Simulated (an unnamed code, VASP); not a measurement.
# Cross-check of Ba2TeSe between VASP and the unnamed code, part 2 of 2

Wanted: the spread between two codes on one cell, functional and k mesh. The cell is invented: As first built, before any earlier steps moved the atoms (in the runner's words): it takes the TePb2Se structure with some of its atoms replaced by other elements, volume scaled by an estimate. It may not be a known or stable phase. The cell is taken from a series of VASP runs on this material, whose earlier steps may have relaxed, scaled or displaced it; both programs get it as it stands.

VASP 6.6.1 and the unnamed code.

So far: The structure; VASP: relaxation of cell and atoms, RPBE.

## Step 3: unnamed code: relaxation of cell and atoms, RPBE

Level of this step: the unnamed code beside VASP: Kohn-Sham DFT, plane waves, RPBE (unnamed code).

The unnamed code runs on its default PAW (the set named soft_2) files.

The same cell, functional, mesh and smearing now go to the unnamed code, which takes its cutoff from its data sets.

The input, input.yaml:

```yaml
crystal:
  lattice:
    - [2.4666814261, 1.4241387789, 8.0739036633]
    - [-2.4666814261, 1.4241387789, 8.0739036633]
    - [0.0, -2.8482775577, 8.0739036633]
  atoms:
    - { symbol: Ba, position: [0.7453289299, 0.7453289299, 0.7453289299] }
    - { symbol: Ba, position: [0.2546710701, 0.2546710701, 0.2546710701] }
    - { symbol: Te, position: [0.5, 0.5, 0.5] }
    - { symbol: Se, position: [0.0, 0.0, 0.0] }
hamiltonian:
  xc: rpbe
  pseudopotentials: { kind: paw }
kpoints:
  mp_grid: { grid: [5, 5, 5] }
scf:
  occupations: { method: gaussian, width: 0.05 }
relax:
  f_tol: 0.01
  max_steps: 60
  cell: { stress_tol: 0.05 }
output:
  forces: true
  stress: true
  write_density: true
  write_potential: true
  elf: true
  volumetric_format: npy
```

Started as:

```sh
> dft run input.yaml --threads 4 --pin off --max-ram 9216MiB --backend cpu --events-out ev --progress --plain --runs-dir out
```

Numbers of over 12 decimals in the logs are rounded to 6 here.

Output:

```text
basis.fft_grid_basis auto: the FFT boxes are laid along the combinations [[1, -1, 0], [0, 1, 0], [0, -1, 1]] of the cell's own vectors, 4.933, 8.562 and 4.933 Å long. The dense box has 36×60×36 points. Along the cell's own vectors, as sized, it would have 60×60×60, 2.78 times as many. Of the 12 symmetry operations that the crystal satisfies within crystal.symmetry.tolerance (time reversal apart; of a slab, those that [...]
Engine: dft, aarch64-unknown-linux-gnu
Pseudopotentials: kind: paw
Pseudopotential: Ba, paw, valence charge 10, recommended cutoff 420 eV (normal), Ba.paw
Pseudopotential: Te, paw, valence charge 16, recommended cutoff 420 eV (normal), Te.paw
Pseudopotential: Se, paw, valence charge 16, recommended cutoff 420 eV (normal), Se.paw
Functional definition: RPBE
  parameter kappa = 0.804
  parameter beta = 0.066725
  exchange = rpbe_x(kappa = kappa, mu = beta*pi^2/3)
  correlation = pbe_c(beta = beta)
Crystal: 4 atoms, lattice volume = 170.177 Å³
Basis set: ecut = 420 eV, 3345 PW (Γ), FFT grids on a1−a2, a2, −a2+a3, exchange–correlation on 72×120×72 points (8 copies of the dense FFT grid, shifted against one another)
Bands: 32, of which v1, the nominal top of the filled ones, is band 26 counted from 1 (25 counted from 0)
Symmetry: 12 space group operations
Space group: R-3m (ITA 166), of the structure as read, at distance tolerance 5.5e-5 Å
k-points: 19 of 125
Non-local potential: Ba, projectors of the file, l = 0: 3, l = 1: 2, l = 2: 2, l = 3: 2
Non-local potential: Te, projectors of the file, l = 0: 2, l = 1: 2, l = 2: 2, l = 3: 2
Non-local potential: Se, projectors of the file, l = 0: 2, l = 1: 2, l = 2: 3, l = 3: 1
PAW form: soft (Blöchl's): semilocal exchange-correlation on the pseudo side does not see the compensation charge
PAW frozen core: Ba, regenerated for the run's functional, and the local potential with it (the file was generated under x = pbe(κ = 0.804, μ = 0.219515), c = pbe(β = 0.066725))
PAW frozen core: Te, regenerated for the run's functional, and the local potential with it (the file was generated under x = pbe(κ = 0.804, μ = 0.219515), c = pbe(β = 0.066725))
PAW frozen core: Se, regenerated for the run's functional, and the local potential with it (the file was generated under x = pbe(κ = 0.804, μ = 0.219515), c = pbe(β = 0.066725))
PAW one-centre angular grid: Ba, 194 points (default); XC on 64 Gauss nodes
PAW one-centre angular grid: Te, 590 points (default); XC on 64 Gauss nodes
PAW one-centre angular grid: Se, 590 points (default); XC on 64 Gauss nodes
Initial density: superposition of atomic densities (neutral atoms: chi_scale 0, normalization atom), corrected by the library's trained network
Initial wavefunctions: pseudopotential atomic-orbital guess
Functional: x = rpbe, c = pbe(β = 0.066725)
SCF iter   1: F=—  HF=-24390.109114 eV  |F-HF|=—  |Δ(HF+E_count)|=         —  Δρ=1.31e-3  dr2=3.07e-3  ethr=1.77e-3  ⟨swp⟩=10.2  Hψ=3211  notcnv=0
preconditioner: auto → Resta (q_TF=auto, 2.239 Å⁻¹)  ε∞=2.8  [insulator: Δε(μ)=2.023 eV  Ē_g=11.138 eV  σ=0.050 eV  W_gap=1.00  n_scr=28 (ndim 8)  ℏωp=15.1 eV  f_vac=0.026  D(μ)=0.00/eV (n_scr^D=0)  ε∞_Penn≈2.8]
SCF iter   2: F=—  HF=-24390.109783 eV  |F-HF|=—  |Δ(HF+E_count)|=   6.69e-4  Δρ=8.17e-4  dr2=1.01e-3  ethr=5.89e-6  ⟨swp⟩=2.4  Hψ=1280  notcnv=0  defer=6
SCF iter   3: F=—  HF=-24390.110474 eV  |F-HF|=—  |Δ(HF+E_count)|=   6.91e-4  Δρ=2.81e-4  dr2=2.49e-4  ethr=1.94e-6  ⟨swp⟩=2.7  Hψ=1106  notcnv=0  defer=6
SCF iter   4: F=—  HF=-24390.110579 eV  |F-HF|=—  |Δ(HF+E_count)|=   1.05e-4  Δρ=7.95e-5  dr2=1.86e-5  ethr=4.79e-7  ⟨swp⟩=2.0  Hψ=1071  notcnv=0  defer=6
SCF iter   5: F=—  HF=-24390.110604 eV  |F-HF|=—  |Δ(HF+E_count)|=   2.48e-5  Δρ=3.89e-5  dr2=3.60e-6  ethr=3.58e-8  ⟨swp⟩=2.0  Hψ=1071  notcnv=0  defer=6
SCF iter   6: F=—  HF=-24390.110614 eV  |F-HF|=—  |Δ(HF+E_count)|=   1.03e-5  Δρ=1.14e-5  dr2=3.21e-7  ethr=6.92e-9  ⟨swp⟩=2.0  Hψ=1071  notcnv=0  defer=6
SCF iter   7: F=-24390.110615 eV  HF=-24390.110615 eV  |F-HF|=4.58e-8  |Δ(HF+E_count)|=   1.20e-6  Δρ=2.79e-6  dr2=1.72e-8  ethr=1.92e-10  ⟨swp⟩=10.6  Hψ=4719  notcnv=0
SCF 1 converged in 7 iterations: F = -24390.110615 eV  dr2 = 1.72e-8
  greatest PAW one-centre occupation: 1.000 electrons in one spin orbital (limit 2), on the Se atom at site 3 (counted from 0), in its partial waves of l = 2
relax step   1: F+E_penalty+E_count = -24390.11061534 eV  Δ(F+E_penalty+E_count) = +0.000e0 eV  max|allowed force component| = 1.027e-2 eV/Å  Δτ_max = 0.0000 Å  P = -0.296 GPa  Ω = 170.177 Å³  (7 SCF iters, dr2 threshold 1.00e-7 eV, accepted)
[...]
relax step   2: F+E_penalty+E_count = -24390.11236442 eV  Δ(F+E_penalty+E_count) = -1.749e-3 eV  max|allowed force component| = 1.330e-2 eV/Å  Δτ_max = 0.0030 Å  P = -0.013 GPa  Ω = 168.454 Å³  energy of the carried Pulay correction = +5.427e-5 eV  (6 SCF iters, dr2 threshold 2.40e-7 eV, accepted)
[...]
relax step   3: F+E_penalty+E_count = -24390.11235592 eV  Δ(F+E_penalty+E_count) = +8.501e-6 eV  max|allowed force component| = 1.682e-2 eV/Å  Δτ_max = 0.0049 Å  P = +0.010 GPa  Ω = 168.286 Å³  energy of the carried Pulay correction = +5.959e-5 eV  (6 SCF iters, dr2 threshold 1.11e-8 eV, rejected (line search))
[...]
relax step   4: F+E_penalty+E_count = -24390.11240130 eV  Δ(F+E_penalty+E_count) = -3.688e-5 eV  max|allowed force component| = 3.782e-5 eV/Å  Δτ_max = 0.0022 Å  P = +0.000 GPa  Ω = 168.359 Å³  energy of the carried Pulay correction = +5.726e-5 eV  (8 SCF iters, accepted)
[...]
relax step   5: F+E_penalty+E_count = -24390.11233951 eV  Δ(F+E_penalty+E_count) = +6.179e-5 eV  max|allowed force component| = 4.256e-5 eV/Å  Δτ_max = 0.0000 Å  P = +0.000 GPa  Ω = 168.359 Å³  stress off target by 1.38e-3 GPa  SCF on the basis re-selected at this cell (its energy is not comparable with the rows above)  (5 SCF iters)
basis re-selected at this cell: Δ(F+E_penalty+E_count) = +6.179e-5 eV, ΔP = +0.000 GPa vs the last step (what re-selecting the basis moved, of the pressure what is left beyond the Pulay correction that the steps carried, after the strain that the cell walked since its last selection, with what the two solves' SCF thresholds leave and, on support functions, any second-order correction that the steps lacked; it is no m [...]
SCF converged after 5 iterations
Free energy (F): -24390.112340 eV
Harris-Foulkes:  -24390.112340 eV  (|F-HF|=7.28e-12)
Internal energy: -24390.112340 eV  (E = F + TS)
E sigma→0 (E₀):  -24390.112340 eV
Fermi energy:    6.971874 eV
--- Per-component energies (eV) ---
  E_band       = -798.338995
  E_kinetic    = 635.466860
  E_local      = -5081.127192  (includes V_loc(G=0)·N_el)
  E_nonlocal   = -796.389843
  E_hartree    = 2573.985818
  E_xc         = -567.266417
  E_vxc        = -474.940586  (∫ρ·V_xc dr)
  E_paw        = -17058.134336  (= ΣΔE_a)
  E_vpaw       = -229.319176  (= ΣTr[D̂ρ^β])
  E_aug_tail   = -0.000721  (compensation charges beyond the density's cutoff)
  E_ewald      = -4096.233031
  E_core_change = -0.413478  (= ΣΔE_core)
  E_smearing   = -0.000000  (= −TS)
  E_closure    = -0.000000  (closes the sum)
  Σ components = -24390.112340   (vs F -24390.112340, Δ=0.00e0)
--- Forces (eV/Å), atoms counted from 1 ---
  atom   1  Ba    -0.00000000    -0.00000000    -0.00004256
  atom   2  Ba     0.00000000     0.00000000     0.00004256
  atom   3  Te     0.00000000     0.00000000     0.00000000
  atom   4  Se     0.00000000     0.00000000    -0.00000000
  max |Σ_I F_I| component: 1.89e-28 eV/Å
--- Stress (GPa, compression-positive) ---
       -0.000394       0.000000      -0.000000
        0.000000      -0.000394       0.000000
       -0.000000       0.000000       0.001383
  P = ⅓ Tr σ = 0.0002 GPa (0.002 kbar)
--- Band table (eV; the first three rows and the last of 19) ---
  k-point 0: bands = [... 22 lower, 4.8678, 5.8513, 5.9703, 5.9703, 8.7854, 9.2520, 9.2586, 9.2586, ... 2 higher]
  k-point 1: bands = [... 22 lower, 4.9291, 5.2028, 5.5963, 5.7630, 8.9806, 9.4312, 9.8858, 9.8870, ... 2 higher]
  k-point 2: bands = [... 22 lower, 5.0102, 5.0390, 5.2094, 5.5097, 8.8030, 9.2116, 10.5587, 10.8206, ... 2 higher]
  k-point 18: bands = [... 22 lower, 4.9699, 5.4158, 5.5333, 5.6936, 8.5784, 9.5525, 9.8277, 9.9465, ... 2 higher]
--- Relaxed structure (4 steps of the walk, 3 accepted, 1 SCFs on fresh bases) ---
  F+E_penalty+E_count = -24390.11233951 eV   max|allowed force component| = 4.256e-5 eV/Å   (the final SCF, on the basis selected at the relaxed cell)
  cell:  # Å, volume = 168.3592 Å³
    - [2.456581, 1.418308, 8.053491]
    - [-2.456581, 1.418308, 8.053491]
    - [0, -2.836615, 8.053491]
  atoms:
    - { symbol: Ba, position: [0.745365, 0.745365, 0.745365] }
    - { symbol: Ba, position: [0.254635, 0.254635, 0.254635] }
    - { symbol: Te, position: [0.500000, 0.500000, 0.500000] }
    - { symbol: Se, position: [0, 0, 0] }
```

Run time: 7.2 s. Hardware: 4 threads of Arm Neoverse V2, shared host; peak memory 0.59 GiB.

## Step 4: Differences

Known differences besides the potentials themselves: both relaxations stop at a tolerance, which leaves soft axes loose, and VASP keeps its plane-wave basis; the data sets hold 52 valence electrons in the unnamed code (default PAW (the set named soft_2) files) and 32 in VASP; the cutoff is 420 eV in the unnamed code and 400 eV in VASP; the unnamed code makes its cores anew for this functional, VASP keeps those of its PBE data sets; VASP leaves aspherical gradient terms in its spheres out (LASPH is not set), the unnamed code keeps them; the unnamed code adds a Pulay correction to the stress that steers its cell, VASP none. Total energies have different zeros and are not compared.

Compared:

| quantity | unnamed code | VASP | difference |
| --- | --- | --- | --- |
| volume (Å³) | 168.36 | 170.15 | -1.05 % |
| edge a after relaxation, in the typed setting (Å) | 8.538 | 8.564 | -0.30 % |

The walks stopped with 0.00 GPa left in the unnamed code and 0.00 GPa in VASP; each walk ends within a tolerance, so the volume difference is uncertain by about these residues over the bulk modulus, most in soft cells.

## Step 5: Summary of results

```json
{
  "difference in volume (relaxation of cell and atoms, RPBE)": "-1.1 %"
}
```

**Reading.** The difference in volume is -1.1 % (relaxation of cell and atoms, RPBE), within the 1.2 % picked in this series as the mark of a large difference, as far as the stopping tolerances let one tell. Such differences can come from data sets, numerical settings and the points named under the comparisons, not from the functional's error against experiment.

[Lines on the potential files, build, host, timing and source positions are cut from VASP's logs without a mark.]

[Logs are printed without paths, hosts, clocks, repeated set-up lines and the standing remarks that a program may print on its own settings, such as how far it seeks lower states.]

[Hosts, paths, dates, database ids (printed as entryN), source tags and the programs' standing remarks are cut or masked in the printed files.]
